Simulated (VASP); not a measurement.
# Na3Cd (P6_3/mmc) in VASP: single point with r2SCAN

Aim: the single point of Na3Cd with r2SCAN.

Program: VASP 6.6.1. These are calculated values, not measurements. Logs are shortened: lines on timing, memory, paths and dates and some standing lists are left out, and cuts for length are marked.

## (1) The cell of the first run

It takes space group P6_3/mmc (No. 194, hexagonal). Conventional cell: a = 6.971 Å, b = 6.971 Å, c = 5.616 Å, α = 90.00°, β = 90.00°, γ = 120.00°. Na (site symmetry mm2) has 8 Na at 3.33 to 3.64 Å and 4 Cd at 3.40 to 3.49 Å within 4.4 Å. Cd (site symmetry -6m2) has 12 Na at 3.40 to 3.49 Å within 4.5 Å.

## (2) Single point, r2SCAN

Contents of POSCAR:

```
Na3Cd
1.0
    6.9713235703      0.0000000000      0.0000000000
   -3.4856617852      6.0373433099      0.0000000000
    0.0000000000      0.0000000000      5.6156104200
Na Cd
6 2
Direct
    0.1741185700      0.3482371400      0.2500000000
    0.6517628600      0.8258814300      0.2500000000
    0.1741185700      0.8258814300      0.2500000000
    0.8258814300      0.6517628600      0.7500000000
    0.3482371400      0.1741185700      0.7500000000
    0.8258814300      0.1741185700      0.7500000000
    0.3333333300      0.6666666700      0.7500000000
    0.6666666700      0.3333333300      0.2500000000
```

Contents of INCAR.step1:

```
PREC     = Accurate       # precision mode
ENCUT    = 520            # plane-wave cutoff, eV
ISMEAR   = 0              # smearing method
SIGMA    = 0.1            # smearing width, eV
LREAL    = False          # projectors in reciprocal space
LASPH    = True           # aspherical terms in the spheres
NELM     = 100            # most SCF steps
NBANDS   = 43             # bands
GGA      = PE             # functional
ALGO     = Normal         # electronic algorithm
EDIFF    = 1E-4           # SCF threshold, eV
LWAVE    = True           # write WAVECAR
LCHARG   = False          # write CHGCAR
```

Contents of INCAR.step2:

```
PREC     = Accurate       # precision mode
ENCUT    = 520            # plane-wave cutoff, eV
EDIFF    = 1E-6           # SCF threshold, eV
ISMEAR   = 0              # smearing method
SIGMA    = 0.1            # smearing width, eV
LREAL    = False          # projectors in reciprocal space
LASPH    = True           # aspherical terms in the spheres
NELM     = 100            # most SCF steps
ALGO     = Normal         # electronic algorithm
ISIF     = 2              # what is computed and relaxed
LWAVE    = False          # write WAVECAR
LCHARG   = False          # write CHGCAR
METAGGA  = R2SCAN         # meta-GGA
LMIXTAU  = True         
NBANDS   = 43             # bands
ISTART   = 1
```

Contents of KPOINTS:

```
regular mesh
0
Gamma
  3 3 4
```

Potentials or basis: VASP PAW PBE potentials, release 64 (Na_pv, Cd).

Run with:

```sh
> cat potpaw_PBE.64/Na_pv/POTCAR potpaw_PBE.64/Cd/POTCAR > POTCAR
> cp INCAR.step1 INCAR
> mpirun -np 1 vasp_std > vasp.out
> cp INCAR.step2 INCAR
> mpirun -np 1 vasp_std > vasp.out
```

OUTCAR:

```text
PREC = Accurate
   ENCUT = 520
   EDIFF = 1E-6
   ISMEAR = 0
   LREAL = False
   LASPH = True
   NELM = 100
   ISIF = 2
   METAGGA = R2SCAN
   ISTART = 1

 ion  position               nearest neighbor table
   1  0.174  0.348  0.250-
   2  0.652  0.826  0.250-
   3  0.174  0.826  0.250-
   4  0.826  0.652  0.750-
   5  0.348  0.174  0.750-
   6  0.826  0.174  0.750-
   7  0.333  0.667  0.750-
   8  0.667  0.333  0.250-

  LATTYP: Found a hexagonal cell.
 ALAT       =     6.9713235703
 C/A-ratio  =     0.8055300207

  Lattice vectors:

 A1 = (   6.9713235703,   0.0000000000,   0.0000000000)
 A2 = (  -3.4856617852,   6.0373433099,   0.0000000000)
 A3 = (   0.0000000000,   0.0000000000,   5.6156104200)

Analysis of symmetry for initial positions (statically):
=====================================================================
 Subroutine PRICEL returns:
 Original cell was already a primitive cell.

 Routine SETGRP: Setting up the symmetry group for a
 hexagonal supercell.

 Subroutine GETGRP returns: Found 24 space group operations
 (whereof 12 operations were pure point group operations)
 out of a pool of 24 trial point group operations.

The static configuration has the point symmetry D_3d.
 The point group associated with its full space group is D_6h.

Analysis of symmetry for dynamics (positions and initial velocities):
=====================================================================
 Subroutine PRICEL returns:
 Original cell was already a primitive cell.

 Routine SETGRP: Setting up the symmetry group for a
 hexagonal supercell.

 Subroutine GETGRP returns: Found 24 space group operations
 (whereof 12 operations were pure point group operations)
 out of a pool of 24 trial point group operations.

The dynamic configuration has the point symmetry D_3d.
 The point group associated with its full space group is D_6h.

 Subroutine INISYM returns: Found 24 space group operations
 (whereof 12 operations are pure point group operations),
 and found     1 'primitive' translations

----------------------------------------------------------------------------------------

                                     Primitive cell

  volume of cell :     236.3513

  direct lattice vectors                    reciprocal lattice vectors
     6.971323570  0.000000000  0.000000000     0.143444783  0.082817884  0.000000000
    -3.485661785  6.037343310  0.000000000     0.000000000  0.165635769  0.000000000
     0.000000000  0.000000000  5.615610420     0.000000000  0.000000000  0.178075031

  length of vectors
     6.971323570  6.971323570  5.615610420     0.165635769  0.165635769  0.178075031

  position of ions in fractional coordinates (direct lattice)
     0.174118570  0.348237140  0.250000000
     0.651762860  0.825881430  0.250000000
     0.174118570  0.825881430  0.250000000
     0.825881430  0.651762860  0.750000000
     0.348237140  0.174118570  0.750000000
     0.825881430  0.174118570  0.750000000
     0.333333330  0.666666670  0.750000000
     0.666666670  0.333333330  0.250000000

  ion indices of the primitive-cell ions
   primitive index   ion index
                 1           1
                 2           2
                 3           3
                 4           4
                 5           5
                 6           6
                 7           7
                 8           8

----------------------------------------------------------------------------------------

 KPOINTS: regular mesh

Automatic generation of k-mesh.
 Grid dimensions read from file:
 generate k-points for:    3    3    4

 Generating k-lattice:

  Cartesian coordinates                     Fractional coordinates (reciprocal lattice)
     0.047814928  0.027605961  0.000000000     0.333333333 -0.000000000  0.000000000
     0.000000000  0.055211923  0.000000000     0.000000000  0.333333333  0.000000000
     0.000000000  0.000000000  0.044518758     0.000000000  0.000000000  0.250000000

  Length of vectors
     0.055211923  0.055211923  0.044518758

  Shift w.r.t. Gamma in fractional coordinates (k-lattice)
     0.000000000  0.000000000  0.000000000

 Subroutine IBZKPT returns following result:
 ===========================================

 Found      9 irreducible k-points:

 Following reciprocal coordinates:
            Coordinates               Weight
  0.000000  0.000000  0.000000      1.000000
  0.333333  0.000000  0.000000      6.000000
  0.333333  0.333333  0.000000      2.000000
  0.000000  0.000000  0.250000      2.000000
  0.333333  0.000000  0.250000     12.000000
  0.333333  0.333333  0.250000      4.000000
  0.000000  0.000000  0.500000      1.000000
  0.333333  0.000000  0.500000      6.000000
  0.333333  0.333333  0.500000      2.000000
   k-points           NKPTS =      9   k-points in BZ     NKDIM =      9   number of bands    NBANDS=     43
   number of dos      NEDOS =    301   number of ions     NIONS =      8
   total plane-waves  NPLWV = 122472
   dimension x,y,z NGX =    54 NGY =   54 NGZ =   42
   dimension x,y,z NGXF=   108 NGYF=  108 NGZF=   84
   ions per type =               6   2
   NGX,Y,Z   is equivalent  to a cutoff of  12.88, 12.88, 12.43 a.u.
   NGXF,Y,Z  is equivalent  to a cutoff of  25.75, 25.75, 24.87 a.u.
 SYSTEM =  unknown system
   PREC   = accura    normal or accurate (medium, high low for compatibility)
   ISTART =      1    job   : 0-new  1-cont  2-samecut
   ICHARG =      0    charge: 1-file 2-atom 10-const
   ISPIN  =      1    spin polarized calculation?
   LNONCOLLINEAR =      F non collinear calculations
   LSORBIT =      F    spin-orbit coupling
   LASPH  =      T    aspherical Exc in radial PAW
   ENCUT  =  520.0 eV  38.22 Ry    6.18 a.u.  12.96 12.96 10.44*2*pi/ulx,y,z
   NELM   =    100;   NELMIN=  2; NELMDL=  0     # of ELM steps
   EDIFF  = 0.1E-05   stopping-criterion for ELM
   LREAL  =      F    real-space projection
   EDIFFG = 0.1E-04   stopping-criterion for IOM
   NSW    =      0    number of steps for IOM
   IBRION =     -1    ionic relax: 0-MD 1-quasi-New 2-CG
   NFREE  =      0    steps in history (QN), initial steepest desc. (CG)
   ISIF   =      2    stress and relaxation
   ISYM   =      2    0-nonsym 1-usesym 2-fastsym
   POTIM  = 0.5000    time-step for ionic-motion
   TEBEG  =    0.0;   TEEND  =   0.0 temperature during run
   PSTRESS=    0.0 pullay stress
   NELECT =      66.0000    total number of electrons
   NUPDOWN=      -1.0000    fix difference up-down
   EMIN   =  10.00;   EMAX   =-10.00  energy-range for DOS
   EFERMI =   0.00;   METHOD = LEGACY
   ISMEAR =     0;   SIGMA  =   0.10  broadening in eV -4-tet -1-fermi 0-gaus
   EFERMI_NEDOS =   21; number of points for ismear=-14 and -15
   IALGO  =     38    algorithm
   IMIX   =      4    mixing-type and parameters
     AMIX     =   0.40;   BMIX     =  1.00
     AMIX_MAG =   1.60;   BMIX_MAG =  1.00
  volume/ion in A,a.u.               =      29.54       199.37
  Fermi-wavevector in a.u.,A,eV,Ry     =   1.070048  2.022098 15.578721  1.145004
  Thomas-Fermi vector in A             =   2.205747
   LORBIT       =      0    0 simple, 1 ext, 2 COOP (PROOUT), +10 PAW based schemes
   METAGGA = R2SCAN    functional components
   LHFCALC =     F    Hartree Fock is set to
   AEXX    =    0.0000 exact exchange contribution
   IVDW    =     0    specifies the selected vdW correction
   LEPSILON=     F    determine dielectric tensor
   LRPA    =     F    only Hartree local field effects (RPA)
 non-spin polarized calculation
 Gauss-broadening in eV      SIGMA  =   0.10
  energy-cutoff  :      520.00
  volume of cell :      236.35
 maximum number of plane-waves:      6399
 NGX is ok and might be reduce to    54
   NGX = 25   NGY = 25   NGZ = 21

 number of electron      65.9999974 magnetization

 Free energy of the ion-electron system (eV)
  ---------------------------------------------------
  ext. energy  EPLUGINS =         0.00000000
  ---------------------------------------------------
  free energy    TOTEN  =       -61.71101512 eV

  energy without entropy =      -61.65941975  energy(sigma->0) =      -61.68521743

 E-fermi :   1.0516     XC(G=0):  -8.2072

 val. band max:        0.9567288209   @ k =   0.0000   0.0000   0.2500
 cond. band min:       1.0654736103   @ k =   0.3333   0.0000   0.2500
 fundamental gap:      0.1087447895
 Fermi energy:         1.0516447466

 k-point     1 :       0.0000    0.0000    0.0000
  band No.  band energies     occupation
      1     -24.8904      2.00000
      2     -24.8788      2.00000
      3     -24.8680      2.00000
      4     -24.8537      2.00000
      5     -24.8537      2.00000
      6     -24.8530      2.00000
[... 35 lines left out ...]
     42       5.9772      0.00000
     43       6.0597      0.00000

 k-point     2 :       0.3333    0.0000    0.0000
  band No.  band energies     occupation
      1     -24.8809      2.00000
      2     -24.8733      2.00000
      3     -24.8648      2.00000
      4     -24.8563      2.00000
      5     -24.8529      2.00000
      6     -24.8514      2.00000
[... 35 lines left out ...]
     42       5.2498      0.00000
     43       5.3192      0.00000

 k-point     3 :       0.3333    0.3333    0.0000
  band No.  band energies     occupation
      1     -24.8707      2.00000
      2     -24.8706      2.00000
      3     -24.8625      2.00000
      4     -24.8619      2.00000
      5     -24.8528      2.00000
      6     -24.8528      2.00000
[... 229 lines left out ...]
      6     -24.8550      2.00000
[... 35 lines left out ...]
     42       5.8122      0.00000
     43       6.6880      0.00000

 k-point     9 :       0.3333    0.3333    0.5000
  band No.  band energies     occupation
      1     -24.8715      2.00000
      2     -24.8715      2.00000
      3     -24.8597      2.00000
      4     -24.8597      2.00000
      5     -24.8579      2.00000
      6     -24.8579      2.00000
[... 35 lines left out ...]
     42       7.0772      0.00000
     43       7.3435      0.00000

------------------------ aborting loop because EDIFF is reached ----------------------------------------

  FORCE on cell =-STRESS in cart. coord.  units (eV):
  Direction    XX          YY          ZZ          XY          YZ          ZX
  --------------------------------------------------------------------------------------
  -------------------------------------------------------------------------------------
  Total        0.5578133      0.5578133     -0.6915650     -0.0000000     -0.0000000      0.0000000
  in kB        3.7813020      3.7813020     -4.6879773     -0.0000000     -0.0000000      0.0000000
  external PRESSURE =       0.9582089 kB  Pullay stress =       0.0000000 kB

 VOLUME and BASIS-vectors are now :
 -----------------------------------------------------------------------------
  energy-cutoff  :      520.00
  volume of cell :      236.35
      direct lattice vectors                 reciprocal lattice vectors
     6.971323570  0.000000000  0.000000000     0.143444783  0.082817884  0.000000000
    -3.485661785  6.037343310  0.000000000     0.000000000  0.165635769  0.000000000
     0.000000000  0.000000000  5.615610420     0.000000000  0.000000000  0.178075031

 POSITION                                       TOTAL-FORCE (eV/Angst)
 -----------------------------------------------------------------------------------
     -0.00000      2.10243      1.40390         0.000000     -0.006030     -0.000000
      1.66491      4.98613      1.40390         0.005222      0.003015      0.000000
     -1.66491      4.98613      1.40390        -0.005222      0.003015      0.000000
      3.48566      3.93492      4.21171        -0.000000      0.006030      0.000000
      1.82076      1.05121      4.21171        -0.005222     -0.003015     -0.000000
      5.15057      1.05121      4.21171         0.005222     -0.003015     -0.000000
     -0.00000      4.02490      4.21171         0.000000     -0.000000      0.000000
      3.48566      2.01245      1.40390        -0.000000      0.000000      0.000000
 -----------------------------------------------------------------------------------
    total drift:                               -0.000012      0.000007      0.000000

  FREE ENERGIE OF THE ION-ELECTRON SYSTEM (eV)
  ---------------------------------------------------
  free  energy   TOTEN  =       -61.7110151194 eV

  energy  without entropy=      -61.6594197463  energy(sigma->0) =      -61.68521743
```

Run time: 9.9 min. Hardware: 1 thread of AMD EPYC 7R43 (Zen 3), shared host; peak memory 0.37 GiB.

What came out:

```
Free energy            : -61.7110 eV
Pressure               : 0.1 GPa
Largest force          : 0.006 eV/Å
Band gap on the k mesh : zero (bands 33 and 34 overlap by 1.70 eV)
```

Forces on the atoms (eV/Å):
```
Na   0.000 -0.006  0.000
Na   0.005  0.003  0.000
Na  -0.005  0.003  0.000
Na   0.000  0.006  0.000
Na  -0.005 -0.003  0.000
Na   0.005 -0.003  0.000
Cd   0.000  0.000  0.000
Cd   0.000  0.000  0.000
```

Stress tensor (GPa, compression positive):
```
 0.38  0.00  0.00
 0.00  0.38  0.00
 0.00  0.00 -0.47
```

Caveat: the PAW data sets were made with another functional, which shifts forces and pressure a little.
